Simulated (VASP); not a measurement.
# LaAs (Fm-3m) in VASP: further runs

The runs below take LaAs through single point, with PBEsol.

Everything below comes from runs of VASP 6.6.1. Logs are shortened: lines on timing, memory, paths and dates and some standing lists are left out, and cuts for length are marked.

## Step 1: The cell of the first run

It takes space group Fm-3m (No. 225, cubic). The conventional cell has a = 6.151 Å, b = 6.151 Å, c = 6.151 Å, α = 90.00°, β = 90.00°, γ = 90.00°. Within 4.0 Å of La (site symmetry m-3m) lie 6 As at 3.08 Å. Within 4.0 Å of As (site symmetry m-3m) lie 6 La at 3.08 Å.

## Step 2: Single point, PBEsol

Contents of INCAR:

```
  PREC = Accurate
  ENCUT = 520
  EDIFF = 1E-7
  ISMEAR = -1
  SIGMA = 0.1
  LREAL = F
  LASPH = T
  NELM = 100
  ALGO = Normal
  ISIF = 2
  LWAVE = F
  LCHARG = F
  GGA = PS
  NBANDS = 15
```

Contents of KPOINTS:

```
regular mesh
0
Gamma
  9 9 9
```

Contents of POSCAR:

```
LaAs
1.0
    0.0000000000      3.0755000000      3.0755000000
    3.0755000000      0.0000000000      3.0755000000
    3.0755000000      3.0755000000      0.0000000000
La As
1 1
Direct
    0.5000000000      0.5000000000      0.5000000000
    0.0000000000      0.0000000000      0.0000000000
```

Potentials or basis: VASP PAW PBE potentials, release 64 (La, As).

On the command line:

```bash
$ cat potpaw_PBE.64/La/POTCAR potpaw_PBE.64/As/POTCAR > POTCAR
$ mpirun -np 1 vasp_std > vasp.out
```

OUTCAR:

```text
PREC = Accurate
   ENCUT = 520
   EDIFF = 1E-7
   ISMEAR = -1
   LREAL = F
   LASPH = T
   NELM = 100
   ISIF = 2
   GGA = PS

 ion  position               nearest neighbor table
   1  0.500  0.500  0.500-   2 3.08   2 3.08   2 3.08   2 3.08   2 3.08   2 3.08
   2  0.000  0.000  0.000-   1 3.08   1 3.08   1 3.08   1 3.08   1 3.08   1 3.08

  LATTYP: Found a face centered cubic cell.
 ALAT       =     6.1510000000

  Lattice vectors:

 A1 = (   0.0000000000,   3.0755000000,   3.0755000000)
 A2 = (   3.0755000000,   0.0000000000,   3.0755000000)
 A3 = (   3.0755000000,   3.0755000000,   0.0000000000)

Analysis of symmetry for initial positions (statically):
=====================================================================
 Subroutine PRICEL returns:
 Original cell was already a primitive cell.

 Routine SETGRP: Setting up the symmetry group for a
 face centered cubic supercell.

 Subroutine GETGRP returns: Found 48 space group operations
 (whereof 48 operations were pure point group operations)
 out of a pool of 48 trial point group operations.

The static configuration has the point symmetry O_h .

Analysis of symmetry for dynamics (positions and initial velocities):
=====================================================================
 Subroutine PRICEL returns:
 Original cell was already a primitive cell.

 Routine SETGRP: Setting up the symmetry group for a
 face centered cubic supercell.

 Subroutine GETGRP returns: Found 48 space group operations
 (whereof 48 operations were pure point group operations)
 out of a pool of 48 trial point group operations.

The dynamic configuration has the point symmetry O_h .

 Subroutine INISYM returns: Found 48 space group operations
 (whereof 48 operations are pure point group operations),
 and found     1 'primitive' translations

----------------------------------------------------------------------------------------

                                     Primitive cell

  volume of cell :      58.1805

  direct lattice vectors                    reciprocal lattice vectors
     0.000000000  3.075500000  3.075500000    -0.162575191  0.162575191  0.162575191
     3.075500000  0.000000000  3.075500000     0.162575191 -0.162575191  0.162575191
     3.075500000  3.075500000  0.000000000     0.162575191  0.162575191 -0.162575191

  length of vectors
     4.349413811  4.349413811  4.349413811     0.281588491  0.281588491  0.281588491

  position of ions in fractional coordinates (direct lattice)
     0.500000000  0.500000000  0.500000000
     0.000000000  0.000000000  0.000000000

  ion indices of the primitive-cell ions
   primitive index   ion index
                 1           1
                 2           2

----------------------------------------------------------------------------------------

 KPOINTS: regular mesh

Automatic generation of k-mesh.
 Grid dimensions read from file:
 generate k-points for:    9    9    9

 Generating k-lattice:

  Cartesian coordinates                     Fractional coordinates (reciprocal lattice)
    -0.018063910  0.018063910  0.018063910     0.111111111  0.000000000  0.000000000
     0.018063910 -0.018063910  0.018063910     0.000000000  0.111111111  0.000000000
     0.018063910  0.018063910 -0.018063910     0.000000000  0.000000000  0.111111111

  Length of vectors
     0.031287610  0.031287610  0.031287610

  Shift w.r.t. Gamma in fractional coordinates (k-lattice)
     0.000000000  0.000000000  0.000000000

 Subroutine IBZKPT returns following result:
 ===========================================

 Found     35 irreducible k-points:

 Following reciprocal coordinates:
            Coordinates               Weight
  0.000000  0.000000  0.000000      1.000000
  0.111111  0.000000  0.000000      8.000000
  0.222222  0.000000  0.000000      8.000000
  0.333333  0.000000  0.000000      8.000000
  0.444444  0.000000  0.000000      8.000000
  0.111111  0.111111  0.000000      6.000000
[... 16 lines left out ...]
 -0.333333  0.333333  0.000000     12.000000
  0.444444  0.444444  0.000000      6.000000
 [... further k-points ...]
   k-points           NKPTS =     35   k-points in BZ     NKDIM =     35   number of bands    NBANDS=     15
   number of dos      NEDOS =    301   number of ions     NIONS =      2
   total plane-waves  NPLWV =  32768
   dimension x,y,z NGX =    32 NGY =   32 NGZ =   32
   dimension x,y,z NGXF=    64 NGYF=   64 NGZF=   64
   ions per type =               1   1
   NGX,Y,Z   is equivalent  to a cutoff of  12.23, 12.23, 12.23 a.u.
   NGXF,Y,Z  is equivalent  to a cutoff of  24.46, 24.46, 24.46 a.u.
 SYSTEM =  unknown system
   PREC   = accura    normal or accurate (medium, high low for compatibility)
   ISTART =      0    job   : 0-new  1-cont  2-samecut
   ICHARG =      2    charge: 1-file 2-atom 10-const
   ISPIN  =      1    spin polarized calculation?
   LNONCOLLINEAR =      F non collinear calculations
   LSORBIT =      F    spin-orbit coupling
   LASPH  =      T    aspherical Exc in radial PAW
   ENCUT  =  520.0 eV  38.22 Ry    6.18 a.u.   8.09  8.09  8.09*2*pi/ulx,y,z
   NELM   =    100;   NELMIN=  2; NELMDL= -5     # of ELM steps
   EDIFF  = 0.1E-06   stopping-criterion for ELM
   LREAL  =      F    real-space projection
   EDIFFG = 0.1E-05   stopping-criterion for IOM
   NSW    =      0    number of steps for IOM
   IBRION =     -1    ionic relax: 0-MD 1-quasi-New 2-CG
   NFREE  =      0    steps in history (QN), initial steepest desc. (CG)
   ISIF   =      2    stress and relaxation
   ISYM   =      2    0-nonsym 1-usesym 2-fastsym
   POTIM  = 0.5000    time-step for ionic-motion
   TEBEG  =    0.0;   TEEND  =   0.0 temperature during run
   PSTRESS=    0.0 pullay stress
   NELECT =      16.0000    total number of electrons
   NUPDOWN=      -1.0000    fix difference up-down
   EMIN   =  10.00;   EMAX   =-10.00  energy-range for DOS
   EFERMI =   0.00;   METHOD = LEGACY
   ISMEAR =    -1;   SIGMA  =   0.10  broadening in eV -4-tet -1-fermi 0-gaus
   EFERMI_NEDOS =   21; number of points for ismear=-14 and -15
   IALGO  =     38    algorithm
   IMIX   =      4    mixing-type and parameters
     AMIX     =   0.40;   BMIX     =  1.00
     AMIX_MAG =   1.60;   BMIX_MAG =  1.00
  volume/ion in A,a.u.               =      29.09       196.31
  Fermi-wavevector in a.u.,A,eV,Ry     =   1.064606  2.011814 15.420665  1.133387
  Thomas-Fermi vector in A             =   2.200131
   LORBIT       =      0    0 simple, 1 ext, 2 COOP (PROOUT), +10 PAW based schemes
   GGA     = PS    functional components
   LHFCALC =     F    Hartree Fock is set to
   AEXX    =    0.0000 exact exchange contribution
   IVDW    =     0    specifies the selected vdW correction
   LEPSILON=     F    determine dielectric tensor
   LRPA    =     F    only Hartree local field effects (RPA)
 non-spin polarized calculation
  energy-cutoff  :      520.00
  volume of cell :       58.18
 maximum number of plane-waves:      1584
   NGX = 17   NGY = 17   NGZ = 17

 number of electron      16.0000001 magnetization

 Free energy of the ion-electron system (eV)
  ---------------------------------------------------
  ext. energy  EPLUGINS =         0.00000000
  ---------------------------------------------------
  free energy    TOTEN  =       -13.53265834 eV

  energy without entropy =      -13.52340526  energy(sigma->0) =      -13.52803180

 E-fermi :   5.9142     XC(G=0):  -9.7784

 val. band max:        5.7886507799   @ k =   0.1111   0.1111   0.0000
 cond. band min:       5.9829511929   @ k =   0.3333   0.3333   0.0000
 fundamental gap:      0.1943004130
 Fermi energy:         5.9142083756

 k-point     1 :       0.0000    0.0000    0.0000
  band No.  band energies     occupation
      1     -26.1451      2.00000
      2      -9.7034      2.00000
      3      -9.7034      2.00000
      4      -9.7034      2.00000
      5      -4.0115      2.00000
      6       5.9898      0.63922
      7       5.9898      0.63922
      8       5.9898      0.63922
      9       7.4798      0.00000
     10       7.4798      0.00000
     11       7.4798      0.00000
     12       8.3204      0.00000
     13       8.3844      0.00000
     14       8.3844      0.00000
     15       8.8522      0.00000

 k-point     2 :       0.1111    0.0000    0.0000
  band No.  band energies     occupation
      1     -26.1406      2.00000
      2      -9.7841      2.00000
      3      -9.7076      2.00000
      4      -9.7076      2.00000
      5      -3.8610      2.00000
      6       5.3447      1.99330
      7       5.6136      1.90567
      8       5.6136      1.90567
      9       7.4929      0.00000
     10       7.6448      0.00000
     11       7.6448      0.00000
     12       8.4785      0.00000
     13       8.5507      0.00000
     14       8.5507      0.00000
     15       8.8536      0.00000

 k-point     3 :       0.2222    0.0000    0.0000
  band No.  band energies     occupation
      1     -26.1293      2.00000
      2      -9.9758      2.00000
      3      -9.7181      2.00000
      4      -9.7181      2.00000
      5      -3.4792      2.00000
      6       4.2407      2.00000
      7       4.9719      1.99984
      8       4.9719      1.99984
      9       7.5663      0.00000
     10       8.0108      0.00000
     11       8.0108      0.00000
     12       8.6755      0.00000
     13       8.6755      0.00000
     14       8.6762      0.00000
     15       8.8574      0.00000

 k-point     4 :       0.3333    0.0000    0.0000
  band No.  band energies     occupation
      1     -26.1164      2.00000
      2     -10.1756      2.00000
      3      -9.7299      2.00000
      4      -9.7299      2.00000
      5      -3.0321      2.00000
      6       3.2930      2.00000
      7       4.4589      2.00000
      8       4.4589      2.00000
      9       7.8298      0.00000
     10       8.3358      0.00000
     11       8.3358      0.00000
     12       8.7185      0.00000
     13       8.7185      0.00000
     14       8.7704      0.00000
     15       8.8616      0.00000
[... 307 lines left out ...]
 k-point    22 :      -0.4444    0.3333    0.0000
  band No.  band energies     occupation
      1     -26.0961      2.00000
      2     -10.0982      2.00000
      3      -9.9593      2.00000
      4      -9.8280      2.00000
      5      -3.3371      2.00000
      6       4.1845      2.00000
      7       4.6483      1.99999
      8       4.9867      1.99981
      9       6.9470      0.00007
     10       8.5331      0.00000
     11       8.5396      0.00000
     12       8.6657      0.00000
     13       8.6952      0.00000
     14       8.7866      0.00000
     15       8.8777      0.00000

 k-point    23 :      -0.3333    0.3333    0.0000
  band No.  band energies     occupation
      1     -26.0973      2.00000
      2     -10.0925      2.00000
      3     -10.0049      2.00000
      4      -9.7939      2.00000
      5      -3.1455      2.00000
      6       3.6587      2.00000
      7       4.5839      2.00000
      8       4.6569      1.99999
      9       7.7197      0.00000
     10       8.4131      0.00000
     11       8.4567      0.00000
     12       8.6447      0.00000
     13       8.7161      0.00000
     14       8.7897      0.00000
     15       8.8371      0.00000

 k-point    24 :       0.4444    0.4444    0.0000
  band No.  band energies     occupation
      1     -26.0958      2.00000
      2     -10.1183      2.00000
      3      -9.8653      2.00000
      4      -9.8653      2.00000
      5      -3.6136      2.00000
      6       4.5835      2.00000
      7       5.6692      1.84120
      8       5.6692      1.84120
      9       5.7094      1.77143
     10       8.5805      0.00000
     11       8.6168      0.00000
     12       8.6795      0.00000
     13       8.6795      0.00000
     14       8.7821      0.00000
     15       9.2280      0.00000

 [... further k-points ...]
[... 5 lines left out ...]
  --------------------------------------------------------------------------------------
  -------------------------------------------------------------------------------------
  Total       -0.4949497     -0.4949497     -0.4949497      0.0000000     -0.0000000      0.0000000
  in kB      -13.6299575    -13.6299575    -13.6299575      0.0000000     -0.0000000      0.0000000
  external PRESSURE =     -13.6299575 kB  Pullay stress =       0.0000000 kB

 VOLUME and BASIS-vectors are now :
 -----------------------------------------------------------------------------
  energy-cutoff  :      520.00
  volume of cell :       58.18
      direct lattice vectors                 reciprocal lattice vectors
     0.000000000  3.075500000  3.075500000    -0.162575191  0.162575191  0.162575191
     3.075500000  0.000000000  3.075500000     0.162575191 -0.162575191  0.162575191
     3.075500000  3.075500000  0.000000000     0.162575191  0.162575191 -0.162575191

 POSITION                                       TOTAL-FORCE (eV/Angst)
 -----------------------------------------------------------------------------------
      3.07550      3.07550      3.07550        -0.000000     -0.000000     -0.000000
      0.00000      0.00000      0.00000         0.000000      0.000000      0.000000
 -----------------------------------------------------------------------------------
    total drift:                                0.000000     -0.000000      0.000000

  FREE ENERGIE OF THE ION-ELECTRON SYSTEM (eV)
  ---------------------------------------------------
  free  energy   TOTEN  =       -13.5326583386 eV

  energy  without entropy=      -13.5234052624  energy(sigma->0) =      -13.52803180
```

Run time: 20 s. Hardware: 1 thread of AMD EPYC 9R45 (Zen 5), shared host; peak memory 0.17 GiB.

What came out:

| Quantity | Value |
| --- | --- |
| Free energy | -13.5327 eV |
| Pressure | -1.4 GPa |
| Band gap on the k mesh | zero (band 8 reaches 5.99 eV, above the bottom of band 9 at 5.71 eV) |

Levels at points of the mesh, in eV from the Fermi level:
| k point | band 4 | band 5 | band 6 | band 7 | band 8 | band 9 | band 10 | band 11 | band 12 | band 13 |
| --- | --- | --- | --- | --- | --- | --- | --- | --- | --- | --- |
| (0.00, 0.00, 0.00) | -15.62 | -9.93 | 0.08 | 0.08 | 0.08 | 1.57 | 1.57 | 1.57 | 2.41 | 2.47 |

Caveat: the PAW data sets were made with another functional, which shifts forces and pressure a little; spin-orbit coupling is left out, which moves the levels of the heavy elements.

(Part 1 of 2 ends here.)
